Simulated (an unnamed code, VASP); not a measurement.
# Cross-check of YSi2Ni2 between VASP and the unnamed code

Aim: how closely do two programs agree when they are given the same cell, functional and k mesh? The cell is taken from a series of VASP runs on this material, whose earlier steps may have relaxed, scaled or displaced it; both programs get it as it stands.

Calculated with the unnamed code; plane waves, with VASP 6.6.1 beside it; relaxation of cell and atoms at LDA and relaxation of cell and atoms at PBE.

## Step 1: Starting point

The structure is tetragonal, space group I4/mmm (No. 139). Conventional cell: a = 3.893 Å, b = 3.893 Å, c = 9.365 Å, α = 90.00°, β = 90.00°, γ = 90.00°. Nearest to Y lie 10 Si at 3.00 to 3.49 Å and 8 Ni at 3.04 Å. Ni has 4 Si at 2.26 Å and 4 Ni at 2.75 Å and 4 Y at 3.04 Å nearest. Si has 4 Ni at 2.26 Å and 1 Si at 2.39 Å and 5 Y at 3.00 to 3.49 Å nearest. Farther neighbours are not listed.

Coordinates:

```cif
data_structure
_symmetry_space_group_name_H-M 'I4/mmm'
_symmetry_Int_Tables_number 139
_cell_length_a 3.8931
_cell_length_b 3.8931
_cell_length_c 9.3647
_cell_angle_alpha 90.000
_cell_angle_beta 90.000
_cell_angle_gamma 90.000
_cell_volume 141.94
loop_
_atom_site_label
_atom_site_type_symbol
_atom_site_symmetry_multiplicity
_atom_site_Wyckoff_symbol
_atom_site_fract_x
_atom_site_fract_y
_atom_site_fract_z
_atom_site_occupancy
Y1 Y 2 a 0.00000 0.00000 0.00000 1
Ni1 Ni 4 d 0.50000 0.00000 0.25000 1
Si1 Si 4 e 0.50000 0.50000 0.12778 1
```

## Step 2: VASP: relaxation of cell and atoms, LDA

The relaxed volume is the usual yardstick between codes: its relative difference is about their pressure difference at one cell divided by the bulk modulus.

Lines of VASP's logs that name or quote its potential files are left out.

INCAR

```
SYSTEM = YSi2Ni2
PREC = Accurate
ENCUT = 450
EDIFF = 1E-06
NELM = 100
ISMEAR = 1
SIGMA = 0.15
LREAL = .FALSE.
ALGO = Normal
GGA = CA
NBANDS = 30
ISPIN = 2
MAGMOM = 0 1 1 0 0
LASPH = .TRUE.
LMAXMIX = 4
LORBIT = 11
LWAVE = .FALSE.
LCHARG = .FALSE.
KPAR = 8
IBRION = 2
NSW = 50
ISIF = 3
EDIFFG = -0.006
```

POSCAR

```
YSi2Ni2
1.0
   -1.9465687412      1.9465687412      4.6823267010
    1.9465687412     -1.9465687412      4.6823267010
    1.9465687412      1.9465687412     -4.6823267010
Y Ni Si
1 2 2
Direct
    0.0000000000      0.0000000000      0.0000000000
    0.2500000000      0.7500000000      0.5000000000
    0.7500000000      0.2500000000      0.5000000000
    0.6277812992      0.6277812992      0.0000000000
    0.3722187008      0.3722187008      0.0000000000
```

KPOINTS

```
Automatic mesh
0
Gamma
10 10 10
0 0 0
```

PAW data sets: Y_sv, Ni and Si (LDA family, release 64).

On the command line:

```bash
$ mpirun -np 8 vasp_std
```

Numbers of over 12 decimals in the logs are rounded to 6 here.

What it wrote:

```text
[banner, memory and clock lines left out]
running    8 mpi-ranks, on    1 nodes
 distrk:  each k-point on    1 cores,    8 groups
 distr:  one band on    1 cores,    1 groups

 POSCAR found type information on POSCAR Y NiSi
 POSCAR found :  3 types and       5 ions
|                                                                             |
|           W    W    AA    RRRRR   N    N  II  N    N   GGGG   !!!           |
|           W    W   A  A   R    R  NN   N  II  NN   N  G    G  !!!           |
|           W    W  A    A  R    R  N N  N  II  N N  N  G       !!!           |
|           W WW W  AAAAAA  RRRRR   N  N N  II  N  N N  G  GGG   !            |
|           WW  WW  A    A  R   R   N   NN  II  N   NN  G    G                |
|           W    W  A    A  R    R  N    N  II  N    N   GGGG   !!!           |
|                                                                             |
|     For optimal performance we recommend to set                             |
|       NCORE = 2 up to number-of-cores-per-socket                            |
|     NCORE specifies how many cores store one orbital (NPAR=cpu/NCORE).      |
|     This setting can greatly improve the performance of VASP for DFT.       |
|     The default, NCORE=1 might be grossly inefficient on modern             |
|     multi-core architectures or massively parallel machines. Do your        |
|     Unfortunately you need to use the default for GW and RPA                |
|     calculations (for HF NCORE is supported but not extensively tested      |
|     yet).                                                                   |
|                                                                             |

 LDA part: xc-table for (Slater(with rela. corr.)+CA(PZ))
 , standard interpolation
 POSCAR, INCAR and KPOINTS ok, starting setup
 FFT: planning ... GRIDC
 FFT: planning ... GRID_SOFT
 FFT: planning ... GRID
 WAVECAR not read
 entering main loop
       N       E                     dE             d eps       ncg     rms          rms(c)
DAV:   1     0.227126916290E+03    0.22713E+03   -0.15868E+04 12240   0.130E+03
DAV:   2    -0.241080453697E+02   -0.25123E+03   -0.23981E+03 12594   0.314E+02
DAV:   3    -0.402741549841E+02   -0.16166E+02   -0.15670E+02 14602   0.856E+01
DAV:   4    -0.409751558939E+02   -0.70100E+00   -0.69627E+00 18488   0.152E+01
DAV:   5    -0.409880681022E+02   -0.12912E-01   -0.12907E-01 15074   0.193E+00    0.420E+01
DAV:   6    -0.486219150793E+02   -0.76338E+01   -0.77173E+01 14754   0.136E+02    0.345E+01
DAV:   7    -0.366741580675E+02    0.11948E+02   -0.33433E+01 15668   0.936E+01    0.175E+01
DAV:   8    -0.374330743943E+02   -0.75892E+00   -0.51259E+00 19486   0.203E+01    0.148E+01
DAV:   9    -0.367417648435E+02    0.69131E+00   -0.28610E+00 15672   0.245E+01    0.504E+00
DAV:  10    -0.367907661998E+02   -0.49001E-01   -0.17153E-01 16714   0.418E+00    0.252E+00
DAV:  11    -0.367812822720E+02    0.94839E-02   -0.28764E-02 17228   0.234E+00    0.110E+00
DAV:  12    -0.367808633655E+02    0.41891E-03   -0.46942E-03 16898   0.527E-01    0.582E-01
DAV:  13    -0.367795385350E+02    0.13248E-02   -0.18000E-03 18638   0.562E-01    0.177E-01
DAV:  14    -0.367795709806E+02   -0.32446E-04   -0.32816E-04 17120   0.132E-01    0.101E-01
DAV:  15    -0.367795336680E+02    0.37313E-04   -0.68602E-05 17300   0.121E-01    0.324E-02
DAV:  16    -0.367795359594E+02   -0.22913E-05   -0.86812E-06 15118   0.208E-02    0.266E-02
DAV:  17    -0.367795334072E+02    0.25522E-05   -0.47592E-06 13290   0.305E-02    0.417E-03
DAV:  18    -0.367795334434E+02   -0.36253E-07   -0.70456E-07  8130   0.573E-03
   1 F= -.36779533E+02 E0= -.36779107E+02  d E =-.367795E+02  mag=     0.0002
[... from here on, the cycles between the ionic steps are left out ...]
   2 F= -.36779518E+02 E0= -.36779085E+02  d E =0.157955E-04  mag=     0.0000
   3 F= -.36778658E+02 E0= -.36778207E+02  d E =0.875868E-03  mag=     0.0000
   4 F= -.36779453E+02 E0= -.36779018E+02  d E =0.802328E-04  mag=    -0.0000
   5 F= -.36779495E+02 E0= -.36779062E+02  d E =0.381903E-04  mag=    -0.0000
   6 F= -.36779509E+02 E0= -.36779077E+02  d E =0.243838E-04  mag=    -0.0000
   7 F= -.36779513E+02 E0= -.36779081E+02  d E =0.200718E-04  mag=    -0.0000
   8 F= -.36779549E+02 E0= -.36779119E+02  d E =-.358292E-04  mag=    -0.0000
   9 F= -.36779280E+02 E0= -.36778857E+02  d E =0.233301E-03  mag=     0.0000
  10 F= -.36779527E+02 E0= -.36779099E+02  d E =-.136406E-04  mag=    -0.0000
  11 F= -.36779539E+02 E0= -.36779110E+02  d E =-.256275E-04  mag=    -0.0000
  12 F= -.36779547E+02 E0= -.36779117E+02  d E =-.336096E-04  mag=    -0.0000
  13 F= -.36779549E+02 E0= -.36779119E+02  d E =-.352961E-04  mag=    -0.0000
 curvature:  -0.09 expect dE=-0.425E-05 dE for cont linesearch -0.399E-05
 ZBRENT: bisectioning
 opt :   0.4248  next Energy=   -36.779551 (dE=-0.379E-04)
 bond charge predicted
       N       E                     dE             d eps       ncg     rms          rms(c)
DAV:   1    -0.367795527066E+02   -0.36454E-05   -0.29917E-05 13782   0.685E-02    0.216E-02
DAV:   2    -0.367795627228E+02   -0.10016E-04   -0.77404E-05 14734   0.139E-01    0.326E-02
DAV:   3    -0.367795489961E+02    0.13727E-04   -0.39435E-05 14752   0.102E-01    0.447E-03
DAV:   4    -0.367795488909E+02    0.10512E-06   -0.10599E-06  8528   0.666E-03
  14 F= -.36779549E+02 E0= -.36779119E+02  d E =-.355193E-04  mag=    -0.0000
 curvature:  -0.06 expect dE=-0.445E-06 dE for cont linesearch -0.330E-06
 trial: gam= 0.00000 g(F)=  0.809E-06 g(S)=  0.659E-05 ort =-0.324E-04 (trialstep = 0.400E+00)
 search vector abs. value=  0.739E-05
 reached required accuracy - stopping structural energy minimisation
```

OUTCAR, selected parts (step 2):

```text
ion  position               nearest neighbor table
   1  0.000  0.000  0.000-   4 3.00   5 3.00   4 3.00   5 3.00   4 3.00   5 3.00   5 3.00   4 3.00
                             3 3.04   3 3.04   2 3.04   2 3.04   2 3.04   3 3.04   2 3.04   3 3.04
   2  0.250  0.750  0.500-   5 2.26   4 2.26   5 2.26   4 2.26   3 2.75   3 2.75   3 2.75   3 2.75
                             1 3.04   1 3.04   1 3.04   1 3.04
   3  0.750  0.250  0.500-   5 2.26   4 2.26   5 2.26   4 2.26   2 2.75   2 2.75   2 2.75   2 2.75
                             1 3.04   1 3.04   1 3.04   1 3.04
   4  0.628  0.628  0.000-   2 2.26   3 2.26   2 2.26   3 2.26   5 2.39   1 3.00   1 3.00   1 3.00
                             1 3.00   1 3.49
   5  0.372  0.372  0.000-   2 2.26   3 2.26   2 2.26   3 2.26   4 2.39   1 3.00   1 3.00   1 3.00
                             1 3.00   1 3.49

  LATTYP: Found a body centered tetragonal cell.
 ALAT       =     3.8931374824
 C/A-ratio  =     2.4054258151

 Subroutine GETGRP returns: Found 16 space group operations
 (whereof 16 operations were pure point group operations)

The static configuration has the point symmetry D_4h.

 Found    102 irreducible k-points:

   k-points           NKPTS =    102   k-points in BZ     NKDIM =    102   number of bands    NBANDS=     30

   dimension x,y,z NGX =    40 NGY =   40 NGZ =   40
   dimension x,y,z NGXF=    80 NGYF=   80 NGZF=   80

   ENCUT  =  450.0 eV  33.07 Ry    5.75 a.u.   9.39  9.39  9.39*2*pi/ulx,y,z

   NELECT =      39.0000    total number of electrons

 k-points in reciprocal lattice and weights: Automatic mesh
   0.00000000  0.00000000  0.00000000       0.001
   0.10000000 -0.00000000  0.00000000       0.008
   0.20000000 -0.00000000  0.00000000       0.008
   0.30000000 -0.00000000  0.00000000       0.008
   0.40000000 -0.00000000  0.00000000       0.008
   0.50000000 -0.00000000  0.00000000       0.004
   0.10000000  0.10000000  0.00000000       0.008
   0.20000000  0.10000000  0.00000000       0.016
   0.30000000  0.10000000  0.00000000       0.016
[...]
-0.40000000 -0.40000000  0.40000000       0.002
   0.50000000  0.50000000  0.50000000       0.001

 average (electrostatic) potential at core
       1 -31.4900       2 -83.1413       3 -83.1413       4 -82.1923       5 -82.1923

 E-fermi :   8.2065

 spin component 1
 k-point     1 :       0.0000    0.0000    0.0000
  band No.  band energies     occupation
    ...
     16       6.6507      1.00000
     17       6.8619      1.00000
     18       6.8619      1.00000
     19       7.3084      1.00000
     20       7.6392      1.00000
     21      10.2051     -0.00000
     22      10.2051     -0.00000
     23      11.3352      0.00000
     24      11.9205      0.00000
     25      12.9479      0.00000
    ...

 k-point     2 :       0.1000   -0.0000    0.0000
  band No.  band energies     occupation
    ...
     16       6.6165      1.00000
     17       6.6975      1.00000
     18       6.7638      1.00000
     19       7.5570      1.00000
     20       7.6190      1.00000
     21       9.7303     -0.00000
     22      10.1218     -0.00000
     23      11.9882      0.00000
     24      12.2986      0.00000
     25      12.7029      0.00000
    ...

 k-point     3 :       0.2000   -0.0000    0.0000
  band No.  band energies     occupation
    ...
     16       6.4798      1.00000
     17       6.5044      1.00000
     18       6.8141      1.00000
     19       7.6392      1.00000
     20       7.9834      1.02822
     21       9.1964     -0.00000
     22      10.2123     -0.00000
     23      11.9576      0.00000
     24      13.0350      0.00000
     25      13.3352      0.00000
    ...

 k-point     4 :       0.3000   -0.0000    0.0000
  band No.  band energies     occupation
    ...
     16       6.2893      1.00000
     17       6.3995      1.00000
     18       6.8531      1.00000
     19       8.0178      1.03530
     20       8.1677      0.71083
     21       9.2364     -0.00000
     22      10.6872     -0.00000
     23      11.3928      0.00000
     24      12.8564      0.00000
     25      13.0573      0.00000
    ...

 k-point     5 :       0.4000   -0.0000    0.0000
  band No.  band energies     occupation
    ...
     15       6.0182      1.00000
     16       6.0737      1.00000
     17       6.3591      1.00000
     18       6.7789      1.00000
     19       8.0397      1.03317
     20       8.7811     -0.00000
     21       9.9257     -0.00000
     22      10.6209     -0.00000
     23      11.5801      0.00000
     24      11.8734      0.00000
    ...

 k-point     6 :       0.5000   -0.0000    0.0000
  band No.  band energies     occupation
    ...
     15       5.9261      1.00000
     16       5.9582      1.00000
     17       6.3461      1.00000
     18       6.7428      1.00000
     19       7.9737      1.02529
     20       9.6047     -0.00000
     21       9.8571     -0.00000
     22      10.8439     -0.00000
     23      10.8612     -0.00000
     24      12.2290      0.00000
    ...

  Total       -0.0103207     -0.0103207     -0.0216683      0.0000000      0.0000000      0.0000000
  in kB       -0.2330888     -0.2330888     -0.4893693      0.0000000      0.0000000      0.0000000
  external PRESSURE =      -0.3185156 kB  Pullay stress =       0.0000000 kB

  energy-cutoff  :      450.00
  volume of cell :       70.94
      direct lattice vectors                 reciprocal lattice vectors
    -1.946675866  1.946675866  4.680052200     0.000000000  0.256848101  0.106836415
     1.946675866 -1.946675866  4.680052200     0.256848101  0.000000000  0.106836415
     1.946675866  1.946675866 -4.680052200     0.256848101  0.256848101  0.000000000

 POSITION                                       TOTAL-FORCE (eV/Angst)
 -----------------------------------------------------------------------------------
      0.00000      0.00000      0.00000        -0.000000     -0.000000      0.000000
      1.94668      0.00000      2.34003        -0.000000     -0.000000      0.000000
      0.00000      1.94668      2.34003        -0.000000     -0.000000      0.000000
      0.00000      0.00000      5.87599         0.000000      0.000000      0.002896
      0.00000      0.00000      3.48411        -0.000000     -0.000000     -0.002896
 -----------------------------------------------------------------------------------
    total drift:                               -0.000000     -0.000000     -0.000000

  FREE ENERGIE OF THE ION-ELECTRON SYSTEM (eV)
  ---------------------------------------------------
  free  energy   TOTEN  =       -36.7795488909 eV

  energy  without entropy=      -36.7782586501  energy(sigma->0) =      -36.77911881

 reached required accuracy - stopping structural energy minimisation

 total charge
# of ion       s       p       d       f       tot
--------------------------------------------------
    1        2.180   6.439   1.114   0.047   9.780
    2        0.522   0.615   8.472   0.000   9.609
    3        0.522   0.615   8.472   0.000   9.609
    4        0.760   0.960   0.000   0.000   1.720
    5        0.760   0.960   0.000   0.000   1.720
--------------------------------------------------
tot          4.744   9.589  18.059   0.047  32.439

 magnetization (x)
# of ion       s       p       d       f       tot
--------------------------------------------------
    1       -0.000   0.000   0.000   0.000   0.000
    2        0.000   0.000  -0.000   0.000  -0.000
    3        0.000   0.000  -0.000   0.000  -0.000
    4       -0.000  -0.000   0.000   0.000  -0.000
    5       -0.000  -0.000   0.000   0.000  -0.000
--------------------------------------------------
tot         -0.000   0.000  -0.000   0.000  -0.000

[... 1 further part left out ...]
```

CONTCAR:

```
YSi2Ni2
   1.00000000000000
    -1.9466758664960486    1.9466758664960486    4.6800521999091798
     1.9466758664960486   -1.9466758664960486    4.6800521999091798
     1.9466758664960486    1.9466758664960486   -4.6800521999091798
  Y               Ni              Si
     1     2     2
Direct
     0.0000000000000000    0.0000000000000000    0.0000000000000000
     0.2500000000000000    0.7500000000000000    0.5000000000000000
     0.7500000000000000    0.2500000000000000    0.5000000000000000
     0.6277697935222594    0.6277697935222594    0.0000000000000000
     0.3722302064777405    0.3722302064777405    0.0000000000000000
```

The moments of VASP's start collapse, so its state is non-magnetic. The run keeps the 16 symmetry operations of its start, so it cannot find a distortion of lower symmetry.

(Continued in part 2 of 3.)

[Lines on the potential files, build, host, timing and source positions are cut from VASP's logs without a mark.]

[Logs are printed without paths, hosts, clocks, repeated set-up lines and the standing remarks that a program may print on its own settings, such as how far it seeks lower states.]

[Hosts, paths, dates, database ids (printed as entryN), source tags and the programs' standing remarks are cut or masked in the printed files.]
